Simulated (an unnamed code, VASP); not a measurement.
## BaCdTeSe in two plane-wave programs

Aim: how closely do two programs agree when they are given the same cell, functional and k mesh? The cell is invented: As first built, before any earlier steps moved the atoms (in the runner's words): it takes the ZnCdTeSe structure with some of its atoms replaced by other elements, volume scaled by an estimate. It may not be a known or stable phase. The cell is taken from a series of VASP runs on this material, whose earlier steps may have relaxed, scaled or displaced it; both programs get it as it stands.

Main program and level: unnamed code; plane waves, with VASP 6.6.1 beside it; relaxation of cell and atoms at PBE.

## Step 1: The starting structure

The structure is triclinic, space group P1 (No. 1). Conventional cell: a = 4.918 Å, b = 4.919 Å, c = 8.679 Å, α = 73.94°, β = 73.79°, γ = 60.03°. Nearest to Ba lie 3 Se at 3.09 Å and 1 Te at 3.47 Å. Te has 3 Cd at 2.97 Å and 1 Ba at 3.47 Å nearest. Nearest to Cd lie 1 Se at 2.69 Å and 3 Te at 2.97 Å. Se has 1 Cd at 2.69 Å and 3 Ba at 3.09 Å nearest. As first built, before any earlier steps moved the atoms (in the runner's words): sites of the ZnCdTeSe structure (space group 160) filled with other elements, volume scaled by an estimate. Farther neighbours and most contacts between anions are not listed.

## Step 2: VASP: relaxation of cell and atoms, PBE

The relaxed volume is the usual yardstick between codes: its relative difference is about their pressure difference at one cell divided by the bulk modulus.

Lines of VASP's logs that name or quote its potential files are left out.

File INCAR:

```
SYSTEM = BaCdTeSe
PREC = Accurate
ENCUT = 400
EDIFF = 1E-06
NELM = 100
ISMEAR = 0
SIGMA = 0.05
LREAL = .FALSE.
ALGO = Normal
GGA = PE
NBANDS = 23
LORBIT = 11
LWAVE = .FALSE.
LCHARG = .FALSE.
KPAR = 2
IBRION = 2
NSW = 60
ISIF = 3
EDIFFG = -0.01
```

File POSCAR:

```
BaCdTeSe
1.0
    2.4882204127      1.4174577220      8.2275277403
   -2.4310240857      1.4156970452      8.2099278922
    0.0270814400     -2.8443763113      8.2206302449
Ba Te Cd Se
1 1 1 1
Direct
    0.6314349175      0.6263145568      0.6297973024
    0.4842049808      0.4941390936      0.4873570586
    0.1172199836      0.1245631495      0.1195355434
    0.0121411181      0.0107142001      0.0117170956
```

File KPOINTS:

```
Automatic mesh
0
Gamma
6 6 6
0 0 0
```

Potentials, in the order of the species: Ba_sv, Te, Cd and Se (PBE family, release 64).

Run with:

```bash
> mpirun -np 2 vasp_std
```

Numbers of over 12 decimals in the logs are rounded to 6 here.

Output:

```text
[banner, memory and clock lines left out]
running    2 mpi-ranks, on    1 nodes
 distrk:  each k-point on    1 cores,    2 groups
 distr:  one band on    1 cores,    1 groups

 POSCAR found type information on POSCAR BaTeCdSe
 POSCAR found :  4 types and       4 ions
 LDA part: xc-table for (Slater+PW92), standard interpolation
 POSCAR, INCAR and KPOINTS ok, starting setup
 FFT: planning ... GRIDC
 FFT: planning ... GRID_SOFT
 FFT: planning ... GRID
 WAVECAR not read
 entering main loop
       N       E                     dE             d eps       ncg     rms          rms(c)
DAV:   1     0.191659790358E+03    0.19166E+03   -0.12264E+04  5152   0.100E+03
DAV:   2    -0.374773427757E+00   -0.19203E+03   -0.18507E+03  6512   0.242E+02
DAV:   3    -0.143334243715E+02   -0.13959E+02   -0.13895E+02  7549   0.670E+01
DAV:   4    -0.146528784952E+02   -0.31945E+00   -0.31920E+00  7592   0.803E+00
DAV:   5    -0.146565692298E+02   -0.36907E-02   -0.36906E-02  6981   0.792E-01    0.611E+00
DAV:   6    -0.136447395802E+02    0.10118E+01   -0.18511E+00  6601   0.964E+00    0.465E+00
DAV:   7    -0.135376668228E+02    0.10707E+00   -0.10276E+00  6692   0.462E+00    0.227E+00
DAV:   8    -0.135414828738E+02   -0.38161E-02   -0.12015E-01  6643   0.249E+00    0.567E-01
DAV:   9    -0.135444963368E+02   -0.30135E-02   -0.16384E-02  6643   0.108E+00    0.186E-01
DAV:  10    -0.135474681274E+02   -0.29718E-02   -0.59853E-03  5971   0.430E-01    0.157E-01
DAV:  11    -0.135486855847E+02   -0.12175E-02   -0.14348E-03  5810   0.178E-01    0.483E-02
DAV:  12    -0.135488823323E+02   -0.19675E-03   -0.24106E-04  6848   0.738E-02    0.233E-02
DAV:  13    -0.135489310605E+02   -0.48728E-04   -0.60115E-05  5873   0.331E-02    0.688E-03
DAV:  14    -0.135489371536E+02   -0.60932E-05   -0.57561E-06  5551   0.113E-02    0.374E-03
DAV:  15    -0.135489396418E+02   -0.24882E-05   -0.37106E-06  4921   0.806E-03    0.174E-03
DAV:  16    -0.135489398907E+02   -0.24889E-06   -0.27555E-07  4690   0.266E-03
   1 F= -.13548940E+02 E0= -.13548940E+02  d E =-.135489E+02
 curvature:   0.00 expect dE= 0.000E+00 dE for cont linesearch  0.000E+00
 trial: gam= 0.00000 g(F)=  0.725E-04 g(S)=  0.199E-03 ort = 0.000E+00 (trialstep = 0.100E+01)
 search vector abs. value=  0.271E-03
 bond charge predicted
       N       E                     dE             d eps       ncg     rms          rms(c)
DAV:   1    -0.135500359846E+02   -0.10963E-02   -0.37313E-02  5320   0.134E+00    0.209E-01
DAV:   2    -0.135492815947E+02    0.75439E-03   -0.21701E-03  6699   0.423E-01    0.731E-02
DAV:   3    -0.135491216590E+02    0.15994E-03   -0.29759E-04  6363   0.112E-01    0.498E-02
DAV:   4    -0.135490934985E+02    0.28161E-04   -0.76351E-05  7420   0.550E-02    0.119E-02
DAV:   5    -0.135490945444E+02   -0.10459E-05   -0.11097E-05  7114   0.239E-02    0.824E-03
DAV:   6    -0.135490950715E+02   -0.52717E-06   -0.59899E-07  4263   0.621E-03
   2 F= -.13549095E+02 E0= -.13549095E+02  d E =-.155181E-03
 trial-energy change:   -0.000155  1 .order   -0.000154   -0.000271   -0.000037
 step:   1.1585(harm=  1.1585)  dis= 0.00137  next Energy=   -13.549097 (dE=-0.157E-03)
 reached required accuracy - stopping structural energy minimisation
```

Parts of OUTCAR (step 2):

```text
ion  position               nearest neighbor table
   1  0.631  0.626  0.630-   4 3.09   4 3.09   4 3.09   2 3.47
   2  0.484  0.494  0.487-   3 2.97   3 2.97   3 2.97   1 3.47
   3  0.117  0.125  0.120-   4 2.69   2 2.97   2 2.97   2 2.97
   4  0.012  0.011  0.012-   3 2.69   1 3.09   1 3.09   1 3.09

  LATTYP: Found a triclinic cell.
 ALAT       =     4.9192762974
 B/A-ratio  =     0.9998211156
 C/A-ratio  =     1.7709186600
 COS(alpha) =     0.0038716189
 COS(beta)  =     0.2890555696
 COS(gamma) =     0.4994723950

 Subroutine GETGRP returns: Found  1 space group operations
 (whereof  1 operations were pure point group operations)

The static configuration has the point symmetry C_1 .

 Found    112 irreducible k-points:

   k-points           NKPTS =    112   k-points in BZ     NKDIM =    112   number of bands    NBANDS=     23

   dimension x,y,z NGX =    60 NGY =   60 NGZ =   60
   dimension x,y,z NGXF=   120 NGYF=  120 NGZF=  120

   ENCUT  =  400.0 eV  29.40 Ry    5.42 a.u.  14.21 14.15 14.19*2*pi/ulx,y,z

   NELECT =      34.0000    total number of electrons

 k-points in reciprocal lattice and weights: Automatic mesh
   0.00000000  0.00000000  0.00000000       0.005
   0.16666667  0.00000000 -0.00000000       0.009
   0.33333333 -0.00000000  0.00000000       0.009
   0.50000000  0.00000000  0.00000000       0.005
  -0.00000000  0.16666667 -0.00000000       0.009
   0.16666667  0.16666667  0.00000000       0.009
   0.33333333  0.16666667  0.00000000       0.009
   0.50000000  0.16666667  0.00000000       0.009
  -0.33333333  0.16666667 -0.00000000       0.009
[...]
0.33333333  0.50000000  0.50000000       0.009
   0.50000000  0.50000000  0.50000000       0.005

 average (electrostatic) potential at core
       1 -38.5155       2 -92.4179       3 -40.3119       4 -55.8814

 E-fermi :   0.8106

 k-point     1 :       0.0000    0.0000    0.0000
  band No.  band energies     occupation
    ...
     13      -0.4701      2.00000
     14      -0.4685      2.00000
     15       0.1165      2.00000
     16       0.4442      2.00000
     17       0.4449      2.00000
     18       1.5240      0.00000
     19       3.8832      0.00000
     20       4.5854      0.00000
     21       4.5940      0.00000
     22       5.5834      0.00000
    ...

 k-point     2 :       0.1667    0.0000   -0.0000
  band No.  band energies     occupation
    ...
     13      -0.6392      2.00000
     14      -0.4311      2.00000
     15      -0.4234      2.00000
     16       0.1225      2.00000
     17       0.2897      2.00000
     18       2.5659      0.00000
     19       4.1811      0.00000
     20       4.3755      0.00000
     21       4.7496      0.00000
     22       5.0812      0.00000
    ...

 k-point     3 :       0.3333   -0.0000    0.0000
  band No.  band energies     occupation
    ...
     13      -1.0455      2.00000
     14      -0.5261      2.00000
     15      -0.4785      2.00000
     16       0.0704      2.00000
     17       0.1607      2.00000
     18       3.1984      0.00000
     19       3.9127      0.00000
     20       4.4345      0.00000
     21       5.0082      0.00000
     22       5.1155      0.00000
    ...

  Total       -0.0010035     -0.0040327      0.0258406     -0.0047233     -0.0039358      0.0095364
  in kB       -0.0093473     -0.0375647      0.2407035     -0.0439967     -0.0366619      0.0888313
  external PRESSURE =       0.0645972 kB  Pullay stress =       0.0000000 kB

  energy-cutoff  :      400.00
  volume of cell :      172.00
      direct lattice vectors                 reciprocal lattice vectors
     2.488194649  1.414074662  8.230619600     0.203293136  0.117485533  0.039855297
    -2.426917785  1.413817781  8.211520545    -0.203621034  0.117507055  0.041368091
     0.030422459 -2.842358007  8.223530871    -0.000144727 -0.234922244  0.040404941

 POSITION                                       TOTAL-FORCE (eV/Angst)
 -----------------------------------------------------------------------------------
      0.06988     -0.01152     15.52043         0.001614     -0.000034      0.006876
      0.02047     -0.00201     12.05052        -0.001670     -0.000246      0.001294
     -0.00715      0.00218      2.97092        -0.000837      0.000471     -0.002309
      0.00503     -0.00117      0.28304         0.000894     -0.000191     -0.005862
 -----------------------------------------------------------------------------------
    total drift:                                0.000054      0.000213      0.000564

  FREE ENERGIE OF THE ION-ELECTRON SYSTEM (eV)
  ---------------------------------------------------
  free  energy   TOTEN  =       -13.5490950715 eV

  energy  without entropy=      -13.5490950715  energy(sigma->0) =      -13.54909507

 reached required accuracy - stopping structural energy minimisation

 total charge
# of ion       s       p       d       tot
------------------------------------------
    1        2.020   5.597   0.321   7.939
    2        1.352   2.025   0.010   3.387
    3        0.442   0.245   9.538  10.226
    4        1.441   2.451   0.007   3.899
--------------------------------------------------
tot          5.255  10.319   9.877  25.451

[... 3 further parts left out ...]
```

[end of part 1 of 2]

[Lines on the potential files, build, host, timing and source positions are cut from VASP's logs without a mark.]

[Logs are printed without paths, hosts, clocks, repeated set-up lines and the standing remarks that a program may print on its own settings, such as how far it seeks lower states.]

[Hosts, paths, dates, database ids (printed as entryN), source tags and the programs' standing remarks are cut or masked in the printed files.]
